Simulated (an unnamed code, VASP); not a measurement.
# SnS2 in two plane-wave programs

Wanted: the spread between two codes on one cell, functional and k mesh. Of the first pair: The structure shown is the start of the unnamed-code relaxation below; VASP solves that cell, so the two are compared at the walk's first step.

Main program and level: unnamed code; plane waves, with VASP 6.6.1 beside it; revPBE.

## Step 1: Set-up

The cell holds 3 atoms: 1 Sn and 2 S. Cell: a = 3.668 Å, b = 3.668 Å, c = 29.711 Å, α = 90.0°, β = 90.0°, γ = 90.0°. Vacuum lies along c. The height across the vacuum is the one that the program set for its solve, not the one typed.

As a file:

```cif
data_structure
_symmetry_space_group_name_H-M 'P 1'
_symmetry_Int_Tables_number 1
_cell_length_a 3.6681
_cell_length_b 3.6681
_cell_length_c 29.7112
_cell_angle_alpha 90.000
_cell_angle_beta 90.000
_cell_angle_gamma 90.000
_cell_volume 399.75
loop_
_atom_site_label
_atom_site_type_symbol
_atom_site_fract_x
_atom_site_fract_y
_atom_site_fract_z
_atom_site_occupancy
Sn1 Sn 0.00000 0.50000 0.31655 1
S2 S 0.00000 0.00000 0.36629 1
S3 S 0.50000 0.50000 0.26681 1
```

## Step 2: unnamed code: relaxation, revPBE

The unnamed code runs on its default PAW (the set named soft_2) files.

The two programs are compared at the cell with which this relaxation starts, whose forces are those of its first step.

File input.yaml:

```yaml
crystal:
  lattice:
    - [3.66805766, 0.0, 0.0]
    - [0.0, 3.66805766, 0.0]
    - [0.0, 0.0, 18.80997154]
  atoms:
    - { symbol: Sn, position: [0.0, 0.5, 0.5] }
    - { symbol: S, position: [0.0, 0.0, 0.57856416] }
    - { symbol: S, position: [0.5, 0.5, 0.42143584] }
  periodic: [true, true, false]
kpoints:
  mp_grid: { grid: [6, 6, 1] }
scf:
  occupations: { method: fermi_dirac, width: 0.05 }
hamiltonian:
  xc: revpbe
output:
  forces: true
  stress: true
relax:
  f_tol: 0.02
  max_steps: 50
  cell: {}
```

Started as:

```console
dft run input.yaml --threads 1 --pin off --max-ram 4096MiB --backend cpu --events-out ev --progress --plain --runs-dir out
```

Numbers of over 12 decimals in the logs are rounded to 6 here.

The program printed:

```text
Warning: crystal.periodic: the lattice vector that does not repeat stood 0.000° off the slab's normal, 18.810 Å along it as the deck builds it. The run solves the slab on a vector along the normal, 29.711 Å long, with every atom where it was (on the deck's vector they left 15.85 Å outside them, and the widest stretch free of ions among them is 1.48 Å). A fractional position that the run reports is one of the run's ce [...]
crystal.periodic: the lattice vector that does not repeat stood 0.000° off the slab's normal, 18.810 Å along it as the deck builds it. The run solves the slab on a vector along the normal, 29.711 Å long, with every atom where it was (on the deck's vector they left 15.85 Å outside them, and the widest stretch free of ions among them is 1.48 Å). A fractional position that the run reports is one of the run's cell, which [...]
Engine: dft, aarch64-unknown-linux-gnu
Pseudopotentials: kind: paw
Pseudopotential: Sn, paw, valence charge 14, recommended cutoff 420 eV (normal), Sn.paw
Pseudopotential: S, paw, valence charge 6, recommended cutoff 420 eV (normal), S.paw
Functional definition: revPBE
  parameter kappa = 1.245
  parameter beta = 0.066725
  exchange = pbe_x(kappa = kappa, mu = beta*pi^2/3)
  correlation = pbe_c(beta = beta)
Crystal: 3 atoms, lattice volume = 399.753 Å³
Basis set: ecut = 420 eV, 7819 PW (Γ), exchange–correlation on 50×50×400 points (8 copies of the dense FFT grid, shifted against one another)
Bands: 17, of which v1, the nominal top of the filled ones, is band 13 counted from 1 (12 counted from 0)
Symmetry: 8 space group operations
Space group: P-4m2 (ITA 115), of the structure as read, at distance tolerance 7.4e-5 Å
k-points: 10 of 36
Non-local potential: Sn, projectors of the file, l = 0: 2, l = 1: 2, l = 2: 2, l = 3: 2
Non-local potential: S, projectors of the file, l = 0: 2, l = 1: 2, l = 2: 2
PAW form: soft (Blöchl's): semilocal exchange-correlation on the pseudo side does not see the compensation charge
PAW frozen core: Sn, regenerated for the run's functional, and the local potential with it (the file was generated under x = pbe(κ = 0.804, μ = 0.219515), c = pbe(β = 0.066725))
PAW frozen core: S, regenerated for the run's functional, and the local potential with it (the file was generated under x = pbe(κ = 0.804, μ = 0.219515), c = pbe(β = 0.066725))
PAW one-centre angular grid: Sn, 590 points (default); XC on 64 Gauss nodes
PAW one-centre angular grid: S, 110 points (default); XC on 64 Gauss nodes
Initial density: superposition of atomic densities (neutral atoms: chi_scale 0, normalization atom), corrected by the library's trained network
Initial wavefunctions: pseudopotential atomic-orbital guess
Functional: x = revpbe(κ = 1.245, μ = 0.219515), c = pbe(β = 0.066725)
SCF iter   1: F=—  HF=-7840.237817 eV  |F-HF|=—  |Δ(HF+E_count)|=         —  Δρ=9.57e-4  dr2=4.10e-3  ethr=1.77e-3  ⟨swp⟩=12.9  Hψ=1578  notcnv=0
[...]
SCF iter   2: F=—  HF=-7840.442861 eV  |F-HF|=—  |Δ(HF+E_count)|=   1.18e-2  Δρ=1.10e-3  dr2=4.45e-3  ethr=1.79e-4  ⟨swp⟩=2.3  Hψ=273  notcnv=0
SCF iter   3: F=—  HF=-7840.443033 eV  |F-HF|=—  |Δ(HF+E_count)|=   1.72e-4  Δρ=4.98e-4  dr2=9.39e-4  ethr=1.71e-5  ⟨swp⟩=2.8  Hψ=291  notcnv=0
SCF iter   4: F=—  HF=-7840.443173 eV  |F-HF|=—  |Δ(HF+E_count)|=   1.40e-4  Δρ=1.67e-4  dr2=1.02e-4  ethr=3.61e-6  ⟨swp⟩=2.4  Hψ=252  notcnv=0
SCF iter   5: F=—  HF=-7840.443139 eV  |F-HF|=—  |Δ(HF+E_count)|=   3.37e-5  Δρ=3.32e-5  dr2=4.23e-6  ethr=3.91e-7  ⟨swp⟩=3.1  Hψ=281  notcnv=0
SCF iter   6: F=-7840.443146 eV  HF=-7840.443146 eV  |F-HF|=1.98e-7  |Δ(HF+E_count)|=   6.92e-6  Δρ=6.14e-6  dr2=2.05e-7  ethr=1.15e-9  ⟨swp⟩=5.1  Hψ=955  notcnv=0
SCF 2 converged in 6 iterations: F = -7840.443146 eV  dr2 = 2.05e-7
relax step   2: F+E_penalty+E_count = -7840.44314623 eV  Δ(F+E_penalty+E_count) = -2.035e-1 eV  max|allowed force component| = 2.273e-1 eV/Å  Δτ_max = 0.1066 Å  P = +0.846 N/m  Ω = 415.922 Å³  energy of the carried Pulay correction = -8.469e-4 eV  fix = [c, alpha, beta]  reactions: c +0.000 N/m  (6 SCF iters, dr2 threshold 3.00e-7 eV, accepted)
[...]
relax step   3: F+E_penalty+E_count = -7840.46777596 eV  Δ(F+E_penalty+E_count) = -2.463e-2 eV  max|allowed force component| = 2.930e-2 eV/Å  Δτ_max = 0.0381 Å  P = +0.266 N/m  Ω = 429.499 Å³  energy of the carried Pulay correction = -1.533e-3 eV  fix = [c, alpha, beta]  reactions: c +0.000 N/m  (5 SCF iters, dr2 threshold 3.00e-7 eV, accepted)
[...]
relax step   4: F+E_penalty+E_count = -7840.46933846 eV  Δ(F+E_penalty+E_count) = -1.562e-3 eV  max|allowed force component| = 3.348e-3 eV/Å  Δτ_max = 0.0103 Å  P = +0.034 N/m  Ω = 434.398 Å³  energy of the carried Pulay correction = -1.775e-3 eV  fix = [c, alpha, beta]  reactions: c +0.000 N/m  (5 SCF iters, dr2 threshold 1.06e-7 eV, accepted)
[...]
relax step   5: F+E_penalty+E_count = -7840.47099331 eV  Δ(F+E_penalty+E_count) = -1.655e-3 eV  max|allowed force component| = 1.958e-3 eV/Å  Δτ_max = 0.0000 Å  P = +0.034 N/m  Ω = 434.398 Å³  fix = [c, alpha, beta]  reactions: c +0.000 N/m  stress off target by 3.40e-2 N/m on what of the cell is left free  SCF on the basis re-selected at this cell (its energy is not comparable with the rows above)  (6 SCF iters)
basis re-selected at this cell: Δ(F+E_penalty+E_count) = -1.655e-3 eV, ΔP = -0.000 N/m vs the last step (what re-selecting the basis moved, of the pressure what is left beyond the Pulay correction that the steps carried, after the strain that the cell walked since its last selection, with what the two solves' SCF thresholds leave and, on support functions, any second-order correction that the steps lacked; it is no measure of the basis error at this ecutwfc). The dense FFT grid was sized anew with the basis: this SCF ran on 27×27×200 points, the steps before it on 25×25×200, so part of this shift can come from that change (see relax.cell in the input reference). [rest of the remark cut]
SCF converged after 6 iterations
Free energy (F): -7840.470993 eV
Harris-Foulkes:  -7840.470993 eV  (|F-HF|=9.46e-11)
Internal energy: -7840.470993 eV  (E = F + TS)
E sigma→0 (E₀):  -7840.470993 eV
Entropy (-TS):   -0.000000 eV (-0.000 meV/atom)
Fermi energy:    -5.351309 eV
--- Per-component energies (eV) ---
  E_band       = -451.814702
  E_kinetic    = 396.659516
  E_local      = -26919.248198  (includes V_loc(G=0)·N_el)
  E_nonlocal   = 25.377504
  E_hartree    = 13342.006196
  E_xc         = -574.210573
  E_vxc        = -266.028129  (∫ρ·V_xc dr)
  E_paw        = -5352.352013  (= ΣΔE_a)
  E_vpaw       = -372.587556  (= ΣTr[D̂ρ^β])
  E_aug_tail   = 0.000003  (compensation charges beyond the density's cutoff)
  E_ewald      = 11241.332584
  E_core_change = -0.036011  (= ΣΔE_core)
  E_smearing   = -0.000000  (= −TS)
  E_closure    = 0.000000  (closes the sum)
  Σ components = -7840.470993   (vs F -7840.470993, Δ=0.00e0)
--- Forces (eV/Å), atoms counted from 1 ---
  atom   1  Sn    -0.00000000     0.00000000    -0.00000000
  atom   2  S      0.00000000    -0.00000000     0.00195779
  atom   3  S      0.00000000    -0.00000000    -0.00195779
  max |Σ_I F_I| component: 2.57e-16 eV/Å
--- 2D stress c σ (N/m, compression-positive) ---
        0.033956       0.000000       0.000000
        0.000000       0.033956       0.000000
        0.000000       0.000000       0.000000
  P = ½ c Tr σ = 0.0340 N/m
--- Relaxed structure (4 steps of the walk, 4 accepted, 1 SCFs on fresh bases) ---
  F+E_penalty+E_count = -7840.47099331 eV   max|allowed force component| = 1.958e-3 eV/Å   (the final SCF, on the basis selected at the relaxed cell)
  cell:  # Å, volume = 434.3981 Å³
    - [3.823703, 0.0, 0]
    - [0.0, 3.823703, 0.0]
    - [0, 0.0, 29.711158]
  atoms:
    - { symbol: Sn, position: [0, 0.500000, 0.316547] }
    - { symbol: S, position: [0, 0.0, 0.368245] }
    - { symbol: S, position: [0.500000, 0.500000, 0.264849] }
```

Wall time 23 s (1 thread of Arm Neoverse V2, shared host); peak memory 0.47 GiB.

## Step 3: VASP: single point, revPBE, start cell, pair 1

The same cell, functional, mesh and smearing now go to VASP, with its own data sets.

Lines of VASP's logs that name or quote its potential files are left out.

File INCAR:

```
SYSTEM = SnS2
PREC = Accurate
ENCUT = 400
EDIFF = 1E-06
NELM = 120
ISMEAR = -1
SIGMA = 0.05
LREAL = .FALSE.
ALGO = Normal
GGA = RE
NBANDS = 19
LORBIT = 11
LWAVE = .FALSE.
LCHARG = .FALSE.
ISIF = 2
LDIPOL = .TRUE.
IDIPOL = 3
DIPOL = 0.5 0.5 0.317
LVHAR = .TRUE.
LASPH = .TRUE.
GGA_COMPAT = .FALSE.
EFERMI = MIDGAP
NELMDL = -8
```

File POSCAR:

```
SnS2
1.0
    3.6680580000      0.0000000000      0.0000000000
    0.0000000000      3.6680580000      0.0000000000
    0.0000000000      0.0000000000     29.7111580000
Sn S
1 2
Direct
    0.0000000000      0.5000000000      0.3165472716
    0.0000000000      0.0000000000      0.3662857907
    0.5000000000      0.5000000000      0.2668087188
```

File KPOINTS:

```
Automatic mesh
0
Gamma
6 6 1
0 0 0
```

PAW data sets: Sn_d and S (PBE family, release 64).

Started as:

```console
mpirun -np 1 vasp_std
```

The program printed:

```text
[banner, memory and clock lines left out]
running    1 mpi-ranks, on    1 nodes
 distrk:  each k-point on    1 cores,    1 groups
 distr:  one band on    1 cores,    1 groups

 POSCAR found type information on POSCAR SnS
 POSCAR found :  2 types and       3 ions
|                                                                             |
|               ----> ADVICE to this user running VASP <----                  |
|                                                                             |
|     You enforced a specific xc type in the INCAR file but a different       |
|     [... a line on the potential file left out ...]
|     I HOPE YOU KNOW WHAT YOU ARE DOING!                                     |
|                                                                             |

 LDA part: xc-table for (Slater+PW92), standard interpolation
 POSCAR, INCAR and KPOINTS ok, starting setup
 FFT: planning ... GRIDC
 FFT: planning ... GRID_SOFT
 FFT: planning ... GRID
 WAVECAR not read
 entering main loop
       N       E                     dE             d eps       ncg     rms          rms(c)
DAV:   1     0.173791300966E+03    0.17379E+03   -0.94034E+03   460   0.836E+02
DAV:   2     0.112653764861E+02   -0.16253E+03   -0.15786E+03   483   0.212E+02
DAV:   3    -0.122619194954E+02   -0.23527E+02   -0.23468E+02   505   0.880E+01
DAV:   4    -0.127960479885E+02   -0.53413E+00   -0.53364E+00   479   0.173E+01
DAV:   5    -0.128124539526E+02   -0.16406E-01   -0.16405E-01   578   0.303E+00
DAV:   6    -0.128127983471E+02   -0.34439E-03   -0.34439E-03   525   0.356E-01
DAV:   7    -0.128128046636E+02   -0.63165E-05   -0.63165E-05   605   0.520E-02
DAV:   8    -0.128128047773E+02   -0.11369E-06   -0.11364E-06   445   0.622E-03    0.103E+01
DAV:   9    -0.121266328424E+02    0.68617E+00   -0.15098E+00   574   0.127E+01    0.788E+00
DAV:  10    -0.121008970130E+02    0.25736E-01   -0.83103E-01   534   0.592E+00    0.108E+00
DAV:  11    -0.120733749331E+02    0.27522E-01   -0.16460E-01   571   0.388E+00    0.875E-01
DAV:  12    -0.120750126331E+02   -0.16377E-02   -0.94631E-03   431   0.591E-01    0.134E-01
DAV:  13    -0.120749109060E+02    0.10173E-03   -0.13153E-03   597   0.409E-01    0.859E-02
DAV:  14    -0.120749492202E+02   -0.38314E-04   -0.54673E-04   463   0.132E-01    0.241E-02
[...]
DAV:  18    -0.120749520336E+02   -0.89034E-04   -0.49733E-06   377   0.208E-02    0.922E-03
DAV:  19    -0.120750337727E+02   -0.81739E-04   -0.79418E-06   407   0.916E-03    0.878E-03
DAV:  20    -0.120750575705E+02   -0.23798E-04   -0.13917E-06   403   0.923E-03    0.315E-03
DAV:  21    -0.120750675276E+02   -0.99571E-05   -0.23182E-07   398   0.289E-03    0.233E-03
DAV:  22    -0.120750767098E+02   -0.91823E-05   -0.21299E-07   375   0.205E-03    0.155E-03
DAV:  23    -0.120750802350E+02   -0.35252E-05   -0.48540E-08   388   0.120E-03    0.138E-03
DAV:  24    -0.120750837176E+02   -0.34826E-05   -0.87403E-08   357   0.988E-04    0.527E-04
DAV:  25    -0.120750843597E+02   -0.64211E-06   -0.42389E-09   380   0.396E-04
   1 F= -.12075084E+02 E0= -.12075084E+02  d E =-.751931E-09
```

Hardware: 1 MPI rank of AMD EPYC 7R13 (Zen 3), shared host.

(Part 1 of 2 ends here.)

[Lines on the potential files, build, host, timing and source positions are cut from VASP's logs without a mark.]

[Logs are printed without paths, hosts, clocks, repeated set-up lines and the standing remarks that a program may print on its own settings, such as how far it seeks lower states.]

[Hosts, paths, dates, database ids (printed as entryN), source tags and the programs' standing remarks are cut or masked in the printed files.]

[VASP runs that did not converge can be left out without a line of their own.]
